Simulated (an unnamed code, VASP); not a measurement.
# BiTeI: VASP beside the unnamed code, part 2 of 2

Wanted: the spread between two codes on one cell, functional and k mesh.

VASP 6.6.1 and the unnamed code.

So far: Starting point; the unnamed code: band structure, HSE06.

## (3) VASP: band structure, HSE06

Level of this step: HSE06; plane waves and PAW (Bi_d, I, Te) (VASP).

The same cell, functional, mesh and smearing now go to VASP, with its own data sets and cutoff.

Lines of VASP's logs that name or quote its potential files are left out.

Contents of INCAR:

```
SYSTEM = BiTeI
PREC = Accurate
ENCUT = 350
EDIFF = 1E-06
NELM = 100
ISMEAR = 0
SIGMA = 0.03
LREAL = .FALSE.
ALGO = Normal
LHFCALC = .TRUE.
AEXX = 0.25
GGA = PE
HFSCREEN = 0.2
LASPH = .TRUE.
NBANDS = 20
PRECFOCK = Fast
LORBIT = 11
LWAVE = .FALSE.
LCHARG = .FALSE.
KPAR = 4
```

Contents of POSCAR:

```
BiTeI
1.0
    4.3391000738      0.0000000000      0.0000000000
   -2.1695500369      3.7577708935      0.0000000000
    0.0000000000      0.0000000000      6.8540000000
Bi I Te
1 1 1
Direct
    0.0000000000      0.0000000000      0.9213350900
    0.3333333333      0.6666666667      0.2110858600
    0.6666666667      0.3333333333      0.6868790400
```

Contents of KPOINTS:

```
Automatic mesh
0
Gamma
4 4 2
0 0 0
```

Contents of KPOINTS_OPT:

```
Line mode
10
Line-mode
Reciprocal
  0.00000000   0.00000000   0.00000000 GAMMA
  0.50000000   0.00000000   0.00000000 M

  0.50000000   0.00000000   0.00000000 M
  0.33333333   0.33333333   0.00000000 K

  0.33333333   0.33333333   0.00000000 K
  0.00000000   0.00000000   0.00000000 GAMMA

  0.00000000   0.00000000   0.00000000 GAMMA
  0.00000000   0.00000000   0.50000000 A

  0.00000000   0.00000000   0.50000000 A
  0.50000000   0.00000000   0.50000000 L

  0.50000000   0.00000000   0.50000000 L
  0.33333333   0.33333333   0.50000000 H

  0.33333333   0.33333333   0.50000000 H
  0.00000000   0.00000000   0.50000000 A

  0.50000000   0.00000000   0.50000000 L
  0.50000000   0.00000000   0.00000000 M

  0.33333333   0.33333333   0.00000000 K
  0.33333333   0.33333333   0.50000000 H
```

PAW data sets: Bi_d, I and Te (PBE family, release 64).

The run is started by

```sh
$ mpirun -np 4 vasp_std
```

Numbers of over 12 decimals in the logs are rounded to 6 here.

What it wrote:

```text
[banner, memory and clock lines left out]
running    4 mpi-ranks, on    1 nodes
 distrk:  each k-point on    1 cores,    4 groups
 distr:  one band on    1 cores,    1 groups

 POSCAR found type information on POSCAR BiI Te
 POSCAR found :  3 types and       3 ions
 LDA part: xc-table for (Slater+PW92), standard interpolation
 found WAVECAR, reading the header
 POSCAR, INCAR and KPOINTS ok, starting setup
 FFT: planning ... GRIDC
 FFT: planning ... GRID_SOFT
 FFT: planning ... GRID
 reading WAVECAR
 the WAVECAR file was read successfully
 initial charge from wavefunction
 entering main loop
       N       E                     dE             d eps       ncg     rms          rms(c)
DAV:   1    -0.117356388571E+02   -0.11736E+02   -0.23338E+00   340   0.139E+01    0.112E+01
DAV:   2    -0.117533698078E+02   -0.17731E-01   -0.11355E-01   384   0.211E+00    0.747E+00
DAV:   3    -0.117494720918E+02    0.38977E-02   -0.12313E-02   496   0.866E-01    0.474E+00
DAV:   4    -0.117488817455E+02    0.59035E-03   -0.31294E-03   384   0.378E-01    0.287E+00
DAV:   5    -0.117487723234E+02    0.10942E-03   -0.48996E-04   412   0.179E-01    0.172E+00
DAV:   6    -0.117487128846E+02    0.59439E-04   -0.66233E-05   372   0.814E-02    0.102E+00
DAV:   7    -0.117487007827E+02    0.12102E-04   -0.29763E-05   376   0.410E-02    0.608E-01
DAV:   8    -0.117487014519E+02   -0.66921E-06   -0.73527E-06   420   0.186E-02
   1 F= -.11748701E+02 E0= -.11748701E+02  d E =-.171366E-20
 Start KPOINTS_OPT (optional k-point list driver)
k-point batch [1-8\90]
       N       E                     dE             ncg
DAV:   1     0.821457932257E+02   -0.18720E+04      320
DAV:   2    -0.163638651599E+04   -0.17185E+04      384
DAV:   3    -0.181449975037E+04   -0.17811E+03      356
DAV:   4    -0.182187038379E+04   -0.73706E+01      432
DAV:   5    -0.182202542513E+04   -0.15504E+00      428
DAV:   6    -0.182202875443E+04   -0.33293E-02      464
DAV:   7    -0.182202879940E+04   -0.44971E-04      416
DAV:   8    -0.182202880001E+04   -0.61061E-06      288
[...]
k-point batch [89-90\90]
       N       E                     dE             ncg
DAV:   1     0.445321693500E+04   -0.14250E+04       80
DAV:   2     0.403214407080E+04   -0.42107E+03       88
DAV:   3     0.398878172389E+04   -0.43362E+02       88
DAV:   4     0.398691239306E+04   -0.18693E+01      120
DAV:   5     0.398688083701E+04   -0.31556E-01       92
DAV:   6     0.398687985129E+04   -0.98572E-03      120
DAV:   7     0.398687979510E+04   -0.56194E-04      104
DAV:   8     0.398687979428E+04   -0.82034E-06       72
```

OUTCAR, selected parts (step 3):

```text
ion  position               nearest neighbor table
   1  0.000  0.000  0.921-   3 2.98   3 2.98   3 2.98   2 3.20   2 3.20   2 3.20
   2  0.333  0.667  0.211-   1 3.20   1 3.20   1 3.20
   3  0.667  0.333  0.687-   1 2.98   1 2.98   1 2.98

  LATTYP: Found a hexagonal cell.
 ALAT       =     4.3391000738
 C/A-ratio  =     1.5795902107

 Subroutine GETGRP returns: Found  6 space group operations
 (whereof  6 operations were pure point group operations)

The static configuration has the point symmetry C_3v.

 Found      8 irreducible k-points:

   k-points           NKPTS =      8   k-points in BZ     NKDIM =     32   number of bands    NBANDS=     20

   dimension x,y,z NGX =    28 NGY =   28 NGZ =   42
   dimension x,y,z NGXF=    56 NGYF=   56 NGZF=   84

   ENCUT  =  350.0 eV  25.72 Ry    5.07 a.u.   6.62  6.62 10.46*2*pi/ulx,y,z

   NELECT =      28.0000    total number of electrons

 k-points in reciprocal lattice and weights: Automatic mesh
   0.00000000  0.00000000  0.00000000       0.031
   0.25000000  0.00000000  0.00000000       0.188
   0.50000000  0.00000000  0.00000000       0.094
   0.25000000  0.25000000  0.00000000       0.188
   0.00000000  0.00000000  0.50000000       0.031
   0.25000000  0.00000000  0.50000000       0.188
   0.50000000  0.00000000  0.50000000       0.094
   0.25000000  0.25000000  0.50000000       0.188

  exchange ACFDT corr.  =         0.00000000  see jH, gK, PRB 81, 115126

 average (electrostatic) potential at core
       1-100.5022       2 -87.2964       3 -85.4684

 E-fermi :   4.1605

 k-point     1 :       0.0000    0.0000    0.0000
  band No.  band energies     occupation
    ...
     10       2.3198      2.00000
     11       2.3198      2.00000
     12       2.9806      2.00000
     13       2.9806      2.00000
     14       3.3934      2.00000
     15       6.0113      0.00000
     16       6.7874      0.00000
     17       6.7874      0.00000
     18      10.7962      0.00000
     19      11.3436      0.00000
    ...

 k-point     2 :       0.2500    0.0000    0.0000
  band No.  band energies     occupation
    ...
     10       1.0550      2.00000
     11       1.3601      2.00000
     12       2.9450      2.00000
     13       3.0940      2.00000
     14       3.6995      2.00000
     15       6.4157      0.00000
     16       7.3678      0.00000
     17       7.8053      0.00000
     18       9.8216      0.00000
     19      11.3394      0.00000
    ...

 k-point     3 :       0.5000    0.0000    0.0000
  band No.  band energies     occupation
    ...
     10       0.4620      2.00000
     11       0.7855      2.00000
     12       1.7236      2.00000
     13       2.9482      2.00000
     14       3.4122      2.00000
     15       6.3777      0.00000
     16       7.5894      0.00000
     17       9.0102      0.00000
     18       9.2622      0.00000
     19      12.8613      0.00000
    ...

  energy-cutoff  :      350.00
  volume of cell :      111.76
      direct lattice vectors                 reciprocal lattice vectors
     4.339100074  0.000000000  0.000000000     0.230462534  0.133057606  0.000000000
    -2.169550037  3.757770894  0.000000000     0.000000000  0.266115213  0.000000000
     0.000000000  0.000000000  6.854000000     0.000000000  0.000000000  0.145900204

 POSITION                                       TOTAL-FORCE (eV/Angst)
 -----------------------------------------------------------------------------------
      0.00000      0.00000      6.31483        -0.000000     -0.000000      0.087636
     -0.00000      2.50518      1.44678         0.000000      0.000000      0.431173
      2.16955      1.25259      4.70787         0.000000     -0.000000     -0.518809
 -----------------------------------------------------------------------------------
    total drift:                                0.000012      0.000002     -0.001182

  FREE ENERGIE OF THE ION-ELECTRON SYSTEM (eV)
  ---------------------------------------------------
  free  energy   TOTEN  =       -11.7487014519 eV

  energy  without entropy=      -11.7487014519  energy(sigma->0) =      -11.74870145

 total charge
# of ion       s       p       d       tot
------------------------------------------
    1        1.675   1.078   9.963  12.717
    2        1.517   2.849   0.016   4.381
    3        1.355   2.108   0.024   3.486
--------------------------------------------------
tot          4.546   6.035  10.003  20.584

[... 3 further parts left out ...]
```

The k-mesh is coarse for exact exchange; levels may shift by about 0.1 eV on a finer one.

## (4) Side by side

Known differences besides the PAW data sets themselves: exact exchange at q = 0 is treated differently, which shows on coarse meshes; VASP keeps PBE cores, the unnamed code makes them for the functional; the data sets hold 48 valence electrons in the unnamed code (default PAW (the set named soft_2) files) and 28 in VASP; the cutoff is 420 eV in the unnamed code and 350 eV in VASP; VASP takes a coarser grid for exact exchange (PRECFOCK = Fast). Total energies have different zeros and are not compared.

Compared:

```csv
quantity,unnamed code,VASP,difference
gap over the path points (eV),1.707,1.683,+0.024
```

Forces (eV/Å; atoms numbered as in POSCAR):

```
atom       unnamed x, y, z          VASP x, y, z
 Bi1   0.000, 0.000, 0.097   0.000, 0.000, 0.088
  I2   0.000, 0.000, 0.431   0.000, 0.000, 0.431
 Te3  0.000, 0.000, -0.528  0.000, 0.000, -0.519
```

Levels at points of the path, from each program's valence-band top (eV; 4 filled, then empty):

```
k (reciprocal lattice)                                 unnamed                                    VASP
     0.000 0.000 0.000  -1.74 -1.07 -1.07 -0.67 1.98 2.72 2.72  -1.73 -1.07 -1.07 -0.66 1.96 2.74 2.74
     0.444 0.000 0.000  -3.24 -2.22 -1.09 -0.63 2.35 3.51 4.95  -3.23 -2.22 -1.09 -0.63 2.34 3.53 4.96
     0.389 0.222 0.000  -3.41 -2.23 -2.09 -0.98 3.94 4.24 5.02  -3.41 -2.23 -2.08 -0.97 3.94 4.25 5.03
     0.185 0.185 0.000  -2.44 -2.00 -1.08 -0.54 3.24 3.65 3.81  -2.44 -2.00 -1.07 -0.53 3.24 3.66 3.80
     0.000 0.000 0.111  -1.75 -1.05 -1.05 -0.57 1.95 2.69 2.69  -1.74 -1.05 -1.05 -0.57 1.93 2.71 2.71
     0.000 0.000 0.500  -1.81 -0.90 -0.90 -0.07 1.71 2.46 2.46  -1.81 -0.90 -0.90 -0.08 1.68 2.48 2.48
     0.444 0.000 0.500  -2.89 -1.75 -1.51 -1.21 3.12 3.41 4.16  -2.88 -1.75 -1.51 -1.21 3.12 3.42 4.18
     0.389 0.222 0.500  -3.64 -1.33 -1.04 -0.57 3.12 3.54 3.87  -3.63 -1.32 -1.04 -0.57 3.14 3.53 3.89
     0.185 0.185 0.500  -2.80 -1.68 -1.55 -0.28 2.81 3.92 4.16  -2.79 -1.68 -1.55 -0.28 2.81 3.94 4.16
     0.037 0.037 0.500   -1.90 -1.23 -0.94 0.00 1.88 2.58 2.65   -1.89 -1.24 -0.94 0.00 1.85 2.60 2.67
```

The forces differ by 4.5 meV/Å r.m.s., which is 2.0 % of the r.m.s. force of 0.23 eV/Å (both taken over all components). Among the levels compared (up to four filled and three empty ones at each point), filled levels agree within 10 meV and empty ones within 24 meV.

## (5) Outcome

| Property | Result |
| --- | --- |
| difference in gap over the path points (band structure, HSE06) | 0.024 eV |
| r.m.s. force difference (band structure, HSE06) | 2.0 % of the r.m.s. force |

**Reading.** The r.m.s. force difference is 2.0 % of the r.m.s. force (band structure, HSE06), within the 3 % picked in this series as the mark of a large difference. How closely two codes agree says nothing of how well the functional describes the real material.

[Lines on the potential files, build, host, timing and source positions are cut from VASP's logs without a mark.]

[Logs are printed without paths, hosts, clocks, repeated set-up lines and the standing remarks that a program may print on its own settings, such as how far it seeks lower states.]

[Hosts, paths, dates, database ids (printed as entryN), source tags and the programs' standing remarks are cut or masked in the printed files.]
